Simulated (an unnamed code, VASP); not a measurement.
## WS2: VASP beside the unnamed code

Aim: how closely do two programs agree when they are given the same cell, functional and k mesh? The cell is taken from a series of runs on this material, whose earlier steps may have relaxed, scaled, displaced or heated it; both programs get it as it stands.

Program: the unnamed code. Level of theory: plane waves, with VASP 6.6.1 beside it; PBE. Results are calculated unless marked as measured.

### Step 1. The structure

The cell holds 3 atoms: 1 W and 2 S. Its edges and angles: a = 3.188 Å, b = 3.188 Å, c = 18.140 Å, α = 90.0°, β = 90.0°, γ = 60.0°. Vacuum lies along c.

### Step 2. VASP: single point, PBE

A single point takes one fixed geometry, so differences don't come from the geometry; what else differs is listed under the comparison.

Lines of VASP's logs that name or quote its potential files are left out.

The input, INCAR:

```
SYSTEM = WS2
PREC = Accurate
ENCUT = 520
EDIFF = 1E-06
NELM = 120
ISMEAR = 0
SIGMA = 0.01
LREAL = .FALSE.
ALGO = Normal
GGA = PE
NBANDS = 15
LASPH = .TRUE.
LORBIT = 11
LWAVE = .FALSE.
LCHARG = .FALSE.
ISIF = 2
GGA_COMPAT = .FALSE.
EFERMI = MIDGAP
KPAR = 2
```

The input, POSCAR:

```
WS2
1.0
    3.1883564018     -0.0000000029      0.0000000000
    1.5941782034      2.7611976389      0.0000000000
    0.0000000000      0.0000000000     18.1400000000
W S
1 2
Direct
    0.6666666667      0.6666666667      0.5000003343
    0.0000000000      0.0000000000      0.4134564976
    0.0000000000      0.0000000000      0.5865441710
```

The input, KPOINTS:

```
Automatic mesh
0
Gamma
10 10 1
0 0 0
```

The projector-augmented-wave data sets are W and S (PBE family, release 64).

The run is started by

```bash
$ mpirun -np 2 vasp_std
```

Numbers of over 12 decimals in the logs are rounded to 6 here.

What it wrote:

```text
[banner, memory and clock lines left out]
running    2 mpi-ranks, on    1 nodes
 distrk:  each k-point on    1 cores,    2 groups
 distr:  one band on    1 cores,    1 groups

 POSCAR found type information on POSCAR W S
 POSCAR found :  2 types and       3 ions
 LDA part: xc-table for (Slater+PW92), standard interpolation
 POSCAR, INCAR and KPOINTS ok, starting setup
 FFT: planning ... GRIDC
 FFT: planning ... GRID_SOFT
 FFT: planning ... GRID
 WAVECAR not read
 entering main loop
       N       E                     dE             d eps       ncg     rms          rms(c)
DAV:   1     0.121884101869E+03    0.12188E+03   -0.65306E+03   420   0.912E+02
DAV:   2    -0.119459268272E+02   -0.13383E+03   -0.12635E+03   693   0.188E+02
DAV:   3    -0.249581025043E+02   -0.13012E+02   -0.12899E+02   588   0.651E+01
DAV:   4    -0.252053008667E+02   -0.24720E+00   -0.24675E+00   518   0.109E+01
DAV:   5    -0.252125257258E+02   -0.72249E-02   -0.72238E-02   603   0.178E+00    0.272E+01
DAV:   6    -0.239436618989E+02    0.12689E+01   -0.36026E+00   637   0.137E+01    0.118E+01
DAV:   7    -0.238041049865E+02    0.13956E+00   -0.11027E+00   539   0.853E+00    0.610E+00
DAV:   8    -0.237274156274E+02    0.76689E-01   -0.15996E-01   595   0.340E+00    0.911E-01
DAV:   9    -0.237259168758E+02    0.14988E-02   -0.26329E-02   588   0.112E+00    0.458E-01
DAV:  10    -0.237241611814E+02    0.17557E-02   -0.64833E-03   581   0.566E-01    0.200E-01
DAV:  11    -0.237240601110E+02    0.10107E-03   -0.53264E-04   574   0.188E-01    0.661E-02
DAV:  12    -0.237238702859E+02    0.18983E-03   -0.26966E-04   581   0.991E-02    0.381E-02
DAV:  13    -0.237238846887E+02   -0.14403E-04   -0.41787E-05   567   0.391E-02    0.238E-02
DAV:  14    -0.237240207354E+02   -0.13605E-03   -0.35859E-05   511   0.291E-02    0.308E-02
DAV:  15    -0.237240289923E+02   -0.82569E-05   -0.78648E-06   567   0.158E-02    0.629E-03
DAV:  16    -0.237240567791E+02   -0.27787E-04   -0.76191E-06   518   0.107E-02    0.833E-03
DAV:  17    -0.237240595991E+02   -0.28200E-05   -0.87703E-07   501   0.440E-03    0.236E-03
DAV:  18    -0.237240956180E+02   -0.36019E-04   -0.18706E-06   476   0.479E-03    0.185E-03
DAV:  19    -0.237241016815E+02   -0.60635E-05   -0.12866E-07   483   0.200E-03    0.143E-03
DAV:  20    -0.237241141955E+02   -0.12514E-04   -0.10618E-06   418   0.303E-03    0.110E-03
DAV:  21    -0.237241152652E+02   -0.10697E-05   -0.57881E-08   441   0.113E-03    0.207E-04
DAV:  22    -0.237241158977E+02   -0.63252E-06   -0.33329E-08   357   0.546E-04
   1 F= -.23724116E+02 E0= -.23724116E+02  d E =0.000000E+00
```

OUTCAR, selected parts (step 2):

```text
ion  position               nearest neighbor table
   1  0.667  0.667  0.500-   2 2.42   3 2.42   2 2.42   3 2.42   2 2.42   3 2.42
   2  0.000  0.000  0.413-   1 2.42   1 2.42   1 2.42
   3  0.000  0.000  0.587-   1 2.42   1 2.42   1 2.42

  LATTYP: Found a hexagonal cell.
 ALAT       =     3.1883564019
 C/A-ratio  =     5.6894517782

 Subroutine GETGRP returns: Found 12 space group operations
 (whereof 12 operations were pure point group operations)

The static configuration has the point symmetry D_3h.

 Found     14 irreducible k-points:

   k-points           NKPTS =     14   k-points in BZ     NKDIM =     14   number of bands    NBANDS=     15

   dimension x,y,z NGX =    24 NGY =   24 NGZ =  140
   dimension x,y,z NGXF=    48 NGYF=   48 NGZF=  280

   ENCUT  =  520.0 eV  38.22 Ry    6.18 a.u.   5.93  5.93 33.73*2*pi/ulx,y,z

   NELECT =      18.0000    total number of electrons

 k-points in reciprocal lattice and weights: Automatic mesh
   0.00000000  0.00000000  0.00000000       0.010
   0.10000000  0.00000000  0.00000000       0.060
   0.20000000  0.00000000  0.00000000       0.060
   0.30000000  0.00000000  0.00000000       0.060
   0.40000000 -0.00000000  0.00000000       0.060
   0.50000000  0.00000000  0.00000000       0.030
   0.20000000  0.10000000  0.00000000       0.060
   0.30000000  0.10000000  0.00000000       0.120
   0.40000000  0.10000000  0.00000000       0.120
[...]
-0.40000000  0.20000000  0.00000000       0.060
  -0.40000000  0.30000000  0.00000000       0.060

 average (electrostatic) potential at core
       1 -47.6370       2 -93.3362       3 -93.3372

 E-fermi :  -0.9119

 k-point     1 :       0.0000    0.0000    0.0000
  band No.  band energies     occupation
    ...
      5      -4.7209      2.00000
      6      -3.9661      2.00000
      7      -3.4936      2.00000
      8      -3.4936      2.00000
      9      -1.9306      2.00000
     10       0.9920      0.00000
     11       0.9920      0.00000
     12       1.1400      0.00000
     13       1.1400      0.00000
     14       3.0894      0.00000
    ...

 k-point     2 :       0.1000    0.0000    0.0000
  band No.  band energies     occupation
    ...
      5      -4.5626      2.00000
      6      -4.4905      2.00000
      7      -3.7420      2.00000
      8      -3.2587      2.00000
      9      -2.0212      2.00000
     10       0.7762      0.00000
     11       0.8700      0.00000
     12       0.9990      0.00000
     13       1.2840      0.00000
     14       3.4594      0.00000
    ...

 k-point     3 :       0.2000    0.0000    0.0000
  band No.  band energies     occupation
    ...
      5      -5.2871      2.00000
      6      -4.2739      2.00000
      7      -4.1435      2.00000
      8      -3.3595      2.00000
      9      -2.4328      2.00000
     10       0.4079      0.00000
     11       0.7333      0.00000
     12       1.0122      0.00000
     13       1.8904      0.00000
     14       4.0691      0.00000
    ...

  Total       -0.2640618     -0.2640618     -0.1716156      0.0000000      0.0000000      0.0000000
  in kB       -2.6491982     -2.6491982     -1.7217329      0.0000000      0.0000000      0.0000000
  external PRESSURE =      -2.3400431 kB  Pullay stress =       0.0000000 kB

  energy-cutoff  :      520.00
  volume of cell :      159.70
      direct lattice vectors                 reciprocal lattice vectors
     3.188356402 -0.000000003  0.000000000     0.313641222 -0.181080845  0.000000000
     1.594178203  2.761197639  0.000000000     0.000000000  0.362161689  0.000000000
     0.000000000  0.000000000 18.140000000     0.000000000  0.000000000  0.055126792

 POSITION                                       TOTAL-FORCE (eV/Angst)
 -----------------------------------------------------------------------------------
      3.18836      1.84080      9.07001        -0.000000     -0.000000      0.000000
      0.00000      0.00000      7.50010         0.000000      0.000000      0.046265
      0.00000      0.00000     10.63991         0.000000      0.000000     -0.046265
 -----------------------------------------------------------------------------------
    total drift:                               -0.000000     -0.000000     -0.011080

  FREE ENERGIE OF THE ION-ELECTRON SYSTEM (eV)
  ---------------------------------------------------
  free  energy   TOTEN  =       -23.7241158977 eV

  energy  without entropy=      -23.7241158977  energy(sigma->0) =      -23.72411590

 total charge
# of ion       s       p       d       tot
------------------------------------------
    1        0.559   0.697   4.214   5.470
    2        1.358   2.356   0.000   3.715
    3        1.358   2.356   0.000   3.715
--------------------------------------------------
tot          3.276   5.410   4.214  12.899

[... 3 further parts left out ...]
```

This run has no spin polarisation, so a moment on W, if there is one, isn't seen.

### Step 3. The unnamed code: single point, PBE

The unnamed code runs on its default PAW (the set named soft_2) files.

The same cell, functional and mesh now go to the unnamed code, which takes its cutoff from its data sets.

The input, input.yaml:

```yaml
crystal:
  lattice:
    - [3.1883564018, -2.9e-09, 0.0]
    - [1.5941782034, 2.7611976389, 0.0]
    - [0.0, 0.0, 18.14]
  atoms:
    - { symbol: W, position: [0.6666666667, 0.6666666667, 0.5000003343] }
    - { symbol: S, position: [0.0, 0.0, 0.4134561633] }
    - { symbol: S, position: [0.0, 0.0, 0.5865438367] }
kpoints:
  mp_grid: { grid: [10, 10, 1] }
scf:
  occupations: { method: fixed }
hamiltonian:
  xc: pbe
  pseudopotentials: { kind: paw }
output:
  optics:
    e_range: [0, 15]
    de: 0.05
    sigma: 0.1
    nscf_kmesh: { grid: [18, 18, 1] }
    bands: { spectra_wanted_up_to: 15 }
```

The run is started by

```bash
$ dft run input.yaml --threads 4 --pin off --max-ram 8192MiB --backend cpu --events-out ev --progress --plain --runs-dir out
```

What it wrote:

```text
Warning: the atoms were moved onto the symmetric positions of the space group found under crystal.symmetry.tolerance 1.0e-5 (fractional; no operation is sought that the atoms, as they stand in a round, miss by more than twice it, and no atom is moved by as much as it), and the run uses the moved positions. Before a round's move an operation carried an atom to 8.09e-6 Å from where it should land, the largest such dist [...]
Engine: dft, x86_64-unknown-linux-gnu
Pseudopotentials: kind: paw
Pseudopotential: W, paw, valence charge 14, recommended cutoff 420 eV (normal), W.paw
Pseudopotential: S, paw, valence charge 6, recommended cutoff 420 eV (normal), S.paw
Functional definition: PBE
  parameter kappa = 0.804
  parameter beta = 0.066725
  exchange = pbe_x(kappa = kappa, mu = beta*pi^2/3)
  correlation = pbe_c(beta = beta)
Crystal: 3 atoms, lattice volume = 159.699 Å³
Basis set: ecut = 420 eV, 3145 PW (Γ)
Bands: 17, of which v1, the nominal top of the filled ones, is band 13 counted from 1 (12 counted from 0)
Symmetry: 12 space group operations
Space group: P-6m2 (ITA 187), of the structure as read, at distance tolerance 5.4e-5 Å
k-points: 14 of 100 (time reversal used)
Non-local potential: W, projectors of the file, l = 0: 3, l = 1: 2, l = 2: 2, l = 3: 1
Non-local potential: S, projectors of the file, l = 0: 2, l = 1: 2, l = 2: 2
PAW form: soft (Blöchl's): semilocal exchange-correlation on the pseudo side does not see the compensation charge
PAW one-centre angular grid: W, 590 points (default); XC on 64 Gauss nodes
PAW one-centre angular grid: S, 110 points (default); XC on 64 Gauss nodes
Initial density: superposition of atomic densities (neutral atoms: chi_scale 0, normalization atom), corrected by the library's trained network
Initial wavefunctions: pseudopotential atomic-orbital guess
Functional: x = pbe(κ = 0.804, μ = 0.219515), c = pbe(β = 0.066725)
SCF iter   1: F=—  HF=-12191.431161 eV  |F-HF|=—  |Δ(HF+E_count)|=         —  Δρ=3.30e-3  dr2=2.13e-2  ethr=1.77e-3  ⟨swp⟩=6.1  Hψ=1260  notcnv=0  defer=22
preconditioner: auto → none  [insulator: Δε(μ)=1.985 eV  Ē_g=8.654 eV  n_scr=10 (ndim 8)  ℏωp=12.5 eV  f_vac=0.632  ε∞_Penn≈3.1]
SCF iter   2: F=—  HF=-12191.444449 eV  |F-HF|=—  |Δ(HF+E_count)|=   1.33e-2  Δρ=3.53e-3  dr2=6.54e-2  ethr=8.20e-5  ⟨swp⟩=4.1  Hψ=676  notcnv=0  defer=28
SCF iter   3: F=—  HF=-12191.435456 eV  |F-HF|=—  |Δ(HF+E_count)|=   8.99e-3  Δρ=1.25e-3  dr2=1.68e-3  ethr=8.20e-5  ⟨swp⟩=3.0  Hψ=392  notcnv=0  defer=28
SCF iter   4: F=—  HF=-12191.437279 eV  |F-HF|=—  |Δ(HF+E_count)|=   1.82e-3  Δρ=2.27e-4  dr2=2.69e-5  ethr=6.48e-6  ⟨swp⟩=2.0  Hψ=366  notcnv=0  defer=28
SCF iter   5: F=—  HF=-12191.437351 eV  |F-HF|=—  |Δ(HF+E_count)|=   7.23e-5  Δρ=3.32e-5  dr2=2.12e-6  ethr=1.03e-7  ⟨swp⟩=3.0  Hψ=539  notcnv=0  defer=28
SCF iter   6: F=—  HF=-12191.437239 eV  |F-HF|=—  |Δ(HF+E_count)|=   1.12e-4  Δρ=9.77e-6  dr2=6.54e-8  ethr=8.14e-9  ⟨swp⟩=2.2  Hψ=378  notcnv=0  defer=19
SCF iter   7: F=—  HF=-12191.437239 eV  |F-HF|=—  |Δ(HF+E_count)|=   1.74e-7  Δρ=1.63e-6  dr2=5.38e-9  ethr=2.51e-10  ⟨swp⟩=2.8  Hψ=489  notcnv=0  defer=19
SCF iter   8: F=—  HF=-12191.437239 eV  |F-HF|=—  |Δ(HF+E_count)|=   4.59e-9  Δρ=4.40e-7  dr2=3.24e-10  ethr=2.07e-11  ⟨swp⟩=2.2  Hψ=351  notcnv=0  defer=19
SCF iter   9: F=-12191.437239 eV  HF=-12191.437239 eV  |F-HF|=0.00e0  |Δ(HF+E_count)|=  2.84e-10  Δρ=6.02e-8  dr2=7.54e-12  ethr=1.00e-12  ⟨swp⟩=6.1  Hψ=1378  notcnv=0
SCF 1 converged in 9 iterations: F = -12191.437239 eV  dr2 = 7.54e-12
  greatest PAW one-centre occupation: 1.000 electrons in one spin orbital (limit 2), on the W atom at site 0 (counted from 0), in its partial waves of l = 0
NSCF: frozen V_eff on 37 k-points
NSCF: frozen V_eff on 1 k-points
[...]
output.optics: what the bands over the 49 summed would add to eps1, eps2 and the energy-loss function is held between a lower and an upper bound (8 Lanczos steps). eps1, eps2 and their loss function (loss_summed_bands) are given on every row as the summed bands alone make them. Along an axis, on a row where the two bounds hold the loss function to about 1 % of the greater of itself and 0.5 % of |1/eps|, its cell (loss_completed) is given, with the completed eps1 and eps2 that it is formed of (a cell that is left empty reads nan in the table and null in the record). The two bounds hold it so along every axis on all 301 rows up to 15.000 eV. [rest of the remark cut]
SCF converged after 9 iterations
Free energy (F): -12191.437239 eV
Harris-Foulkes:  -12191.437239 eV  (|F-HF|=0.00e0)
Internal energy: -12191.437239 eV  (E = F + TS)
E sigma→0 (E₀):  -12191.437239 eV
Fermi energy:    -0.145521 eV
--- Per-component energies (eV) ---
  E_band       = -476.684176
  E_kinetic    = 665.016385
  E_local      = -13641.953460  (includes V_loc(G=0)·N_el)
  E_nonlocal   = 57.245309
  E_hartree    = 6496.171528
  E_xc         = -461.634454
  E_vxc        = -414.312613  (∫ρ·V_xc dr)
  E_paw        = -9763.059015  (= ΣΔE_a)
  E_vpaw       = -135.022609  (= ΣTr[D̂ρ^β])
  E_aug_tail   = -0.000060  (compensation charges beyond the density's cutoff)
  E_ewald      = 4456.776528
  E_smearing   = -0.000000  (= −TS)
  E_closure    = -0.000000  (closes the sum)
  Σ components = -12191.437239   (vs F -12191.437239, Δ=0.00e0)
--- Band table (eV; the first three rows and the last of 14) ---
  k-point 0: bands = [... 9 lower, -2.2057, -1.7366, -1.7366, -0.1455, 2.7568, 2.7568, 2.9092, 2.9092]
  k-point 1: bands = [... 9 lower, -2.7347, -1.9852, -1.4962, -0.2365, 2.5451, 2.6368, 2.7689, 3.0523]
  k-point 2: bands = [... 9 lower, -2.5172, -2.3847, -1.5905, -0.6524, 2.1792, 2.5069, 2.7805, 3.6674]
  k-point 13: bands = [... 9 lower, -3.9256, -3.4124, -2.3757, -0.2678, 1.8836, 3.2696, 3.7341, 5.2682]
```

Wall time 7.4 s (4 threads of AMD EPYC 9R45 (Zen 5), shared host); peak memory 1 GiB.

### Step 4. Comparison

Known differences besides the potentials themselves: fixed occupations in the unnamed code, narrow Gaussian smearing in VASP; the data sets hold 26 valence electrons in the unnamed code (on its default PAW (the set named soft_2) files) and 18 in VASP; the cutoff is 420 eV in the unnamed code and 520 eV in VASP. Total energies have different zeros and are not compared.

Compared:

| quantity | unnamed code | VASP | difference |
| --- | --- | --- | --- |
| gap on the k mesh (eV) | 2.029 | 2.038 | -0.008 |

A gap on the mesh is an upper bound, since the band edges may lie between its points; neither run holds spin-orbit coupling, which can move the band edges of a compound of W. Where the cell holds vacuum, a pressure given here is an average over it and none of the material.

### Step 5. Summary of results

```
difference in gap on the k mesh (single point, PBE) : -0.0084 eV
```

The difference in gap on the k mesh is -0.0084 eV (single point, PBE), within the 0.08 eV picked in this series as the mark of a large difference. The data sets hold unlike numbers of valence electrons (26 in the unnamed code and 18 in VASP), so part of the differences may come from the potentials. How closely two codes agree says nothing of how well the functional describes the real material.

[Lines on the potential files, build, host, timing and source positions are cut from VASP's logs without a mark.]

[Logs are printed without paths, hosts, clocks, repeated set-up lines and the standing remarks that a program may print on its own settings, such as how far it seeks lower states.]

[Hosts, paths, dates, database ids (printed as entryN), source tags and the programs' standing remarks are cut or masked in the printed files.]

[VASP runs that did not converge can be left out without a line of their own.]
